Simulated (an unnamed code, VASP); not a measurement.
# ZnHOF: VASP beside the unnamed code

Aim: how closely do two programs agree when they are given the same cell, functional and k mesh? The cell is taken from a series of runs on this material, whose earlier steps may have relaxed, scaled, displaced or heated it; both programs get it as it stands.

Calculated with the unnamed code; plane waves, with VASP 6.6.1 beside it; PBE.

### 1. The structure

It takes space group Pnma (No. 62, orthorhombic). The conventional cell has a = 10.228 Å, b = 3.112 Å, c = 4.716 Å, α = 90.00°, β = 90.00°, γ = 90.00°. Zn has 3 O at 2.03 to 2.09 Å and 3 F at 2.10 to 2.14 Å nearest. H has 1 O at 0.98 Å nearest. Nearest to O lie 1 H at 0.98 Å and 3 Zn at 2.03 to 2.09 Å. Nearest to F lie 1 H at 1.77 Å and 3 Zn at 2.10 to 2.14 Å. Farther neighbours and most contacts between anions are not listed.

Coordinates:

```
Zn H O F
1.0
    10.22800    0.00000    0.00000
     0.00000    3.11250    0.00000
     0.00000    0.00000    4.71650
Zn H O F
4 4 4 4
Direct
  0.12822 0.75000 0.52491
  0.37178 0.25000 0.02491
  0.62822 0.75000 0.97509
  0.87178 0.25000 0.47509
  0.91412 0.75000 0.90377
  0.58588 0.25000 0.40377
  0.41412 0.75000 0.59623
  0.08588 0.25000 0.09623
  0.44185 0.75000 0.79516
  0.05815 0.25000 0.29516
  0.94185 0.75000 0.70484
  0.55815 0.25000 0.20484
  0.19357 0.25000 0.80195
  0.30643 0.75000 0.30195
  0.69357 0.25000 0.69805
  0.80643 0.75000 0.19805
```

### 2. VASP: dielectric response, PBE

The response to a field tests empty states and converges slowly with the mesh.

Lines of VASP's logs that name or quote its potential files are left out.

The input, INCAR:

```
SYSTEM = ZnHOF
PREC = Accurate
ENCUT = 520
EDIFF = 1E-08
NELM = 120
ISMEAR = 0
SIGMA = 0.01
LREAL = .FALSE.
ALGO = Normal
GGA = PE
NBANDS = 68
LORBIT = 11
LWAVE = .FALSE.
LCHARG = .FALSE.
ISIF = 2
LEPSILON = .TRUE.
LASPH = .TRUE.
GGA_COMPAT = .FALSE.
EFERMI = MIDGAP
KPAR = 4
```

The input, POSCAR:

```
ZnHOF
1.0
   10.2280000000      0.0000000000      0.0000000000
    0.0000000000      3.1125000000      0.0000000000
    0.0000000000      0.0000000000      4.7165000000
Zn H O F
4 4 4 4
Direct
    0.1282184739      0.7500000000      0.5249123310
    0.3717815261      0.2500000000      0.0249123310
    0.6282184739      0.7500000000      0.9750876690
    0.8717815261      0.2500000000      0.4750876690
    0.9141167078      0.7500000000      0.9037693427
    0.5858832922      0.2500000000      0.4037693427
    0.4141167078      0.7500000000      0.5962306573
    0.0858832922      0.2500000000      0.0962306573
    0.4418459365      0.7500000000      0.7951572780
    0.0581540635      0.2500000000      0.2951572780
    0.9418459365      0.7500000000      0.7048427220
    0.5581540635      0.2500000000      0.2048427220
    0.1935687898      0.2500000000      0.8019459431
    0.3064312102      0.7500000000      0.3019459431
    0.6935687898      0.2500000000      0.6980540569
    0.8064312102      0.7500000000      0.1980540569
```

The input, KPOINTS:

```
Automatic mesh
0
Gamma
2 6 4
0 0 0
```

PAW data sets: Zn, H, O and F (PBE family, release 64).

Command:

```
> mpirun -np 4 vasp_std
```

Numbers of over 12 decimals in the logs are rounded to 6 here.

What it wrote:

```text
[banner, memory and clock lines left out]
running    4 mpi-ranks, on    1 nodes
 distrk:  each k-point on    1 cores,    4 groups
 distr:  one band on    1 cores,    1 groups

 POSCAR found type information on POSCAR ZnH O F
 POSCAR found :  4 types and      16 ions
 LDA part: xc-table for (Slater+PW92), standard interpolation
 POSCAR, INCAR and KPOINTS ok, starting setup
 FFT: planning ... GRIDC
 FFT: planning ... GRID_SOFT
 FFT: planning ... GRID
 WAVECAR not read
 entering main loop
       N       E                     dE             d eps       ncg     rms          rms(c)
DAV:   1     0.136871989440E+04    0.13687E+04   -0.48974E+04  3276   0.203E+03
DAV:   2     0.164140169476E+03   -0.12046E+04   -0.11217E+04  3384   0.552E+02
DAV:   3    -0.661651538048E+02   -0.23031E+03   -0.22552E+03  3480   0.226E+02
DAV:   4    -0.793364160134E+02   -0.13171E+02   -0.13068E+02  3912   0.590E+01
DAV:   5    -0.794833944849E+02   -0.14698E+00   -0.14678E+00  3684   0.661E+00    0.221E+01
DAV:   6    -0.700992378856E+02    0.93842E+01   -0.21433E+01  4864   0.530E+01    0.122E+01
DAV:   7    -0.707097420319E+02   -0.61050E+00   -0.86129E+00  3632   0.136E+01    0.807E+00
DAV:   8    -0.708714704899E+02   -0.16173E+00   -0.21974E+00  4968   0.184E+01    0.336E+00
DAV:   9    -0.705928218785E+02    0.27865E+00   -0.79823E-01  5576   0.153E+01    0.389E-01
DAV:  10    -0.706105430517E+02   -0.17721E-01   -0.20446E-01  3476   0.221E+00    0.382E-01
DAV:  11    -0.706089492592E+02    0.15938E-02   -0.80456E-03  4548   0.131E+00    0.143E-01
DAV:  12    -0.706093969291E+02   -0.44767E-03   -0.30405E-03  3476   0.317E-01    0.578E-02
DAV:  13    -0.706094084625E+02   -0.11533E-04   -0.22193E-04  4608   0.295E-01    0.305E-02
DAV:  14    -0.706094082724E+02    0.19005E-06   -0.10809E-04  4032   0.703E-02    0.101E-02
DAV:  15    -0.706094085829E+02   -0.31048E-06   -0.12682E-05  3964   0.391E-02    0.335E-03
DAV:  16    -0.706094089689E+02   -0.38603E-06   -0.37336E-06  3580   0.102E-02    0.212E-03
DAV:  17    -0.706094090814E+02   -0.11246E-06   -0.46212E-07  4188   0.146E-02    0.101E-03
DAV:  18    -0.706094090044E+02    0.76974E-07   -0.18644E-07  4424   0.642E-03    0.239E-04
DAV:  19    -0.706094090069E+02   -0.24720E-08   -0.40198E-08  3420   0.113E-03
   1 F= -.70609409E+02 E0= -.70609409E+02  d E =0.000000E+00
 Linear response reoptimize wavefunctions to high precision
DAV:   1    -0.706094090137E+02   -0.67685E-08   -0.52566E-09  2208   0.435E-04
DAV:   2    -0.706094090134E+02    0.23101E-09   -0.11050E-09  1824   0.177E-04
DAV:   3    -0.706094090137E+02   -0.23647E-09   -0.12545E-10  1812   0.599E-05
 Linear response G [H, r] |phi>, progress :
  Direction:   1
       N       E                     dE             d eps       ncg     rms
RMM:   1    -0.335501468477E+03   -0.33550E+03    0.35388E+02  6804   0.110E+02
RMM:   2    -0.305410622161E+03    0.30091E+02   -0.32255E+01  4722   0.385E+01
RMM:   3    -0.306778508559E+03   -0.13679E+01   -0.36957E+00  5841   0.770E+00
RMM:   4    -0.306776908857E+03    0.15997E-02   -0.52368E-02  5845   0.960E-01
RMM:   5    -0.306777250679E+03   -0.34182E-03   -0.18404E-03  5948   0.166E-01
RMM:   6    -0.306777264751E+03   -0.14072E-04   -0.11924E-04  6011   0.337E-02
RMM:   7    -0.306777265490E+03   -0.73948E-06   -0.32081E-05  6103   0.951E-03
RMM:   8    -0.306777265614E+03   -0.12440E-06   -0.37424E-05  6048   0.453E-03
RMM:   9    -0.306777265562E+03    0.52262E-07   -0.46941E-06  5639   0.359E-03
RMM:  10    -0.306777266906E+03   -0.13440E-05   -0.25857E-04  5229   0.339E-03
RMM:  11    -0.306777267258E+03   -0.35200E-06   -0.19516E-04  4931   0.334E-03
RMM:  12    -0.306777266106E+03    0.11525E-05   -0.12830E-04  4716   0.335E-03
 Linear response G [H, r] |phi>, progress :
  Direction:   2
       N       E                     dE             d eps       ncg     rms
RMM:   1    -0.325398822530E+03   -0.32540E+03    0.45257E+02  6581   0.113E+02
RMM:   2    -0.304509542766E+03    0.20889E+02   -0.28216E+01  4692   0.394E+01
RMM:   3    -0.306327999442E+03   -0.18185E+01   -0.38970E+00  5828   0.798E+00
RMM:   4    -0.306327497303E+03    0.50214E-03   -0.50700E-02  5772   0.972E-01
RMM:   5    -0.306327915483E+03   -0.41818E-03   -0.21260E-03  5924   0.177E-01
RMM:   6    -0.306327930149E+03   -0.14665E-04   -0.11483E-04  6011   0.351E-02
RMM:   7    -0.306327930401E+03   -0.25236E-06   -0.54135E-05  6085   0.975E-03
RMM:   8    -0.306327930758E+03   -0.35656E-06   -0.59920E-05  5929   0.439E-03
RMM:   9    -0.306327930845E+03   -0.87701E-07   -0.21856E-04  5530   0.329E-03
RMM:  10    -0.306327930805E+03    0.40645E-07    0.41418E-04  5094   0.306E-03
RMM:  11    -0.306327930832E+03   -0.27570E-07    0.81889E-05  4870   0.301E-03
RMM:  12    -0.306327930599E+03    0.23316E-06    0.13313E-04  4607   0.301E-03
 Linear response G [H, r] |phi>, progress :
  Direction:   3
       N       E                     dE             d eps       ncg     rms
RMM:   1    -0.329314307333E+03   -0.32931E+03    0.38256E+02  6757   0.110E+02
RMM:   2    -0.304523904826E+03    0.24790E+02   -0.32054E+01  4920   0.352E+01
RMM:   3    -0.305737576428E+03   -0.12137E+01   -0.29058E+00  5783   0.660E+00
RMM:   4    -0.305740440281E+03   -0.28639E-02   -0.46685E-02  5854   0.876E-01
RMM:   5    -0.305740764304E+03   -0.32402E-03   -0.16053E-03  5949   0.158E-01
[...]
RMM:   3    -0.835885997732E+00   -0.58248E-02   -0.37587E-03  5745   0.168E-01
RMM:   4    -0.835946877149E+00   -0.60879E-04   -0.74943E-05  5820   0.244E-02
RMM:   5    -0.835947964269E+00   -0.10871E-05   -0.24784E-06  5823   0.445E-03
RMM:   6    -0.835947987323E+00   -0.23054E-07   -0.15866E-07  5709   0.913E-04
RMM:   7    -0.835947987864E+00   -0.54089E-09   -0.43392E-08  4908   0.265E-04
 change of polarisation eV/A/(eV/A) component  1 :     1.672     0.000    -0.000
 dielectric tensor                  component  1 :     3.015     0.000    -0.000
 Linear response to external field (no local field effect), progress :
  Direction:   2
       N       E                     dE             d eps       ncg     rms          rms(c)
RMM:   1    -0.770084273003E+00   -0.77008E+00   -0.20695E+00  4808   0.417E+00
RMM:   2    -0.822508814967E+00   -0.52425E-01   -0.28568E-02  5397   0.994E-01
RMM:   3    -0.825361597603E+00   -0.28528E-02   -0.24209E-03  5733   0.146E-01
RMM:   4    -0.825395784126E+00   -0.34187E-04   -0.43953E-05  5838   0.208E-02
RMM:   5    -0.825396257779E+00   -0.47365E-06   -0.13492E-06  5849   0.362E-03
RMM:   6    -0.825396263148E+00   -0.53694E-08   -0.70294E-08  5590   0.722E-04
 change of polarisation eV/A/(eV/A) component  2 :     0.000     1.651    -0.007
 dielectric tensor                  component  2 :     0.000     2.989    -0.008
 Linear response to external field (no local field effect), progress :
  Direction:   3
       N       E                     dE             d eps       ncg     rms          rms(c)
RMM:   1    -0.754639437337E+00   -0.75464E+00   -0.17235E+00  5323   0.437E+00
RMM:   2    -0.789665390938E+00   -0.35026E-01   -0.41110E-02  5396   0.109E+00
RMM:   3    -0.792048134613E+00   -0.23827E-02   -0.20185E-03  5729   0.146E-01
RMM:   4    -0.792065979839E+00   -0.17845E-04   -0.51800E-05  5832   0.222E-02
RMM:   5    -0.792066502471E+00   -0.52263E-06   -0.16570E-06  5812   0.404E-03
RMM:   6    -0.792066508265E+00   -0.57937E-08   -0.98951E-08  5694   0.835E-04
 change of polarisation eV/A/(eV/A) component  3 :    -0.000    -0.007     1.584
 dielectric tensor                  component  3 :    -0.000    -0.008     2.909
 Linear response to external field, progress :
  Direction:   1
       N       E                     dE             d eps       ncg     rms          rms(c)
RMM:   1    -0.791771631844E+00   -0.79177E+00   -0.22061E+00  4997   0.419E+00
RMM:   2    -0.830058648993E+00   -0.38287E-01   -0.44727E-03  5377   0.107E+00    0.133E+00
RMM:   3    -0.825819122059E+00    0.42395E-02   -0.17720E-02  5561   0.478E-01    0.797E-01
RMM:   4    -0.855336415892E+00   -0.29517E-01   -0.12443E-02  5421   0.510E-01    0.118E-01
RMM:   5    -0.863595084397E+00   -0.82587E-02   -0.13110E-03  5766   0.142E-01    0.535E-02
RMM:   6    -0.865393373668E+00   -0.17983E-02   -0.16571E-04  5497   0.385E-02    0.160E-02
RMM:   7    -0.866594792921E+00   -0.12014E-02   -0.34994E-05  5791   0.166E-02    0.434E-03
RMM:   8    -0.866892117019E+00   -0.29732E-03    0.35174E-06  5072   0.921E-03    0.191E-03
RMM:   9    -0.866932128168E+00   -0.40011E-04   -0.10551E-05  5612   0.246E-03    0.653E-04
RMM:  10    -0.866934819727E+00   -0.26916E-05   -0.20900E-05  4993   0.151E-03    0.220E-04
RMM:  11    -0.866942103305E+00   -0.72836E-05   -0.10572E-05  5539   0.561E-04    0.585E-05
RMM:  12    -0.866941107648E+00    0.99566E-06   -0.12463E-05  5038   0.190E-04    0.276E-05
RMM:  13    -0.866939961386E+00    0.11463E-05   -0.11857E-05  4317   0.142E-04    0.681E-06
 change of polarisation eV/A/(eV/A) component  1 :     1.623     0.000    -0.000
 dielectric tensor                  component  1 :     2.956     0.000    -0.000
 Linear response to external field, progress :
  Direction:   2
       N       E                     dE             d eps       ncg     rms          rms(c)
RMM:   1    -0.770084273003E+00   -0.77008E+00   -0.20695E+00  4808   0.417E+00
RMM:   2    -0.822505818467E+00   -0.52422E-01   -0.28538E-02  5392   0.994E-01    0.130E+00
RMM:   3    -0.819261844678E+00    0.32440E-02   -0.80184E-03  5462   0.363E-01    0.776E-01
RMM:   4    -0.855567108801E+00   -0.36305E-01   -0.11057E-02  5632   0.474E-01    0.647E-02
RMM:   5    -0.859850005640E+00   -0.42829E-02   -0.39117E-04  5816   0.775E-02    0.193E-02
RMM:   6    -0.861138958171E+00   -0.12890E-02   -0.18584E-05  5803   0.198E-02    0.361E-03
RMM:   7    -0.861001871988E+00    0.13709E-03   -0.69183E-07  5762   0.336E-03    0.134E-03
RMM:   8    -0.861128201387E+00   -0.12633E-03   -0.24442E-07  5822   0.189E-03    0.210E-04
RMM:   9    -0.861137137022E+00   -0.89356E-05   -0.47909E-08  5821   0.323E-04    0.871E-05
RMM:  10    -0.861133983960E+00    0.31531E-05   -0.44911E-08  5006   0.192E-04    0.161E-05
RMM:  11    -0.861133920005E+00    0.63955E-07   -0.45013E-08  3519   0.109E-04    0.437E-06
 change of polarisation eV/A/(eV/A) component  2 :     0.000     1.612    -0.007
 dielectric tensor                  component  2 :     0.000     2.943    -0.009
 Linear response to external field, progress :
  Direction:   3
       N       E                     dE             d eps       ncg     rms          rms(c)
RMM:   1    -0.754639437337E+00   -0.75464E+00   -0.17235E+00  5323   0.437E+00
RMM:   2    -0.789663621691E+00   -0.35024E-01   -0.41092E-02  5394   0.109E+00    0.144E+00
RMM:   3    -0.762443934433E+00    0.27220E-01   -0.29654E-02  5694   0.604E-01    0.835E-01
RMM:   4    -0.779797289295E+00   -0.17353E-01   -0.24850E-02  5711   0.565E-01    0.212E-01
RMM:   5    -0.792178846127E+00   -0.12382E-01   -0.23315E-03  5723   0.184E-01    0.795E-02
RMM:   6    -0.796042441743E+00   -0.38636E-02   -0.48728E-04  5726   0.619E-02    0.149E-02
RMM:   7    -0.797124760378E+00   -0.10823E-02   -0.85463E-05  5808   0.148E-02    0.679E-03
RMM:   8    -0.797478967590E+00   -0.35421E-03   -0.50270E-05  5643   0.733E-03    0.122E-03
RMM:   9    -0.797544846681E+00   -0.65879E-04   -0.29861E-05  5885   0.164E-03    0.562E-04
RMM:  10    -0.797554634518E+00   -0.97878E-05   -0.14647E-05  5129   0.971E-04    0.220E-04
RMM:  11    -0.797555088094E+00   -0.45358E-06   -0.10970E-05  5126   0.429E-04    0.579E-05
RMM:  12    -0.797555333212E+00   -0.24512E-06   -0.11550E-05  5007   0.191E-04    0.242E-05
RMM:  13    -0.797554704455E+00    0.62876E-06   -0.11348E-05  4285   0.127E-04    0.448E-06
 change of polarisation eV/A/(eV/A) component  3 :    -0.000    -0.008     1.483
 dielectric tensor                  component  3 :    -0.000    -0.009     2.787
 Born effective charges drift removed
```

[end of part 1 of 3]

[Lines on the potential files, build, host, timing and source positions are cut from VASP's logs without a mark.]

[Logs are printed without paths, hosts, clocks, repeated set-up lines and the standing remarks that a program may print on its own settings, such as how far it seeks lower states.]

[Hosts, paths, dates, database ids (printed as entryN), source tags and the programs' standing remarks are cut or masked in the printed files.]

[VASP runs that did not converge can be left out without a line of their own.]
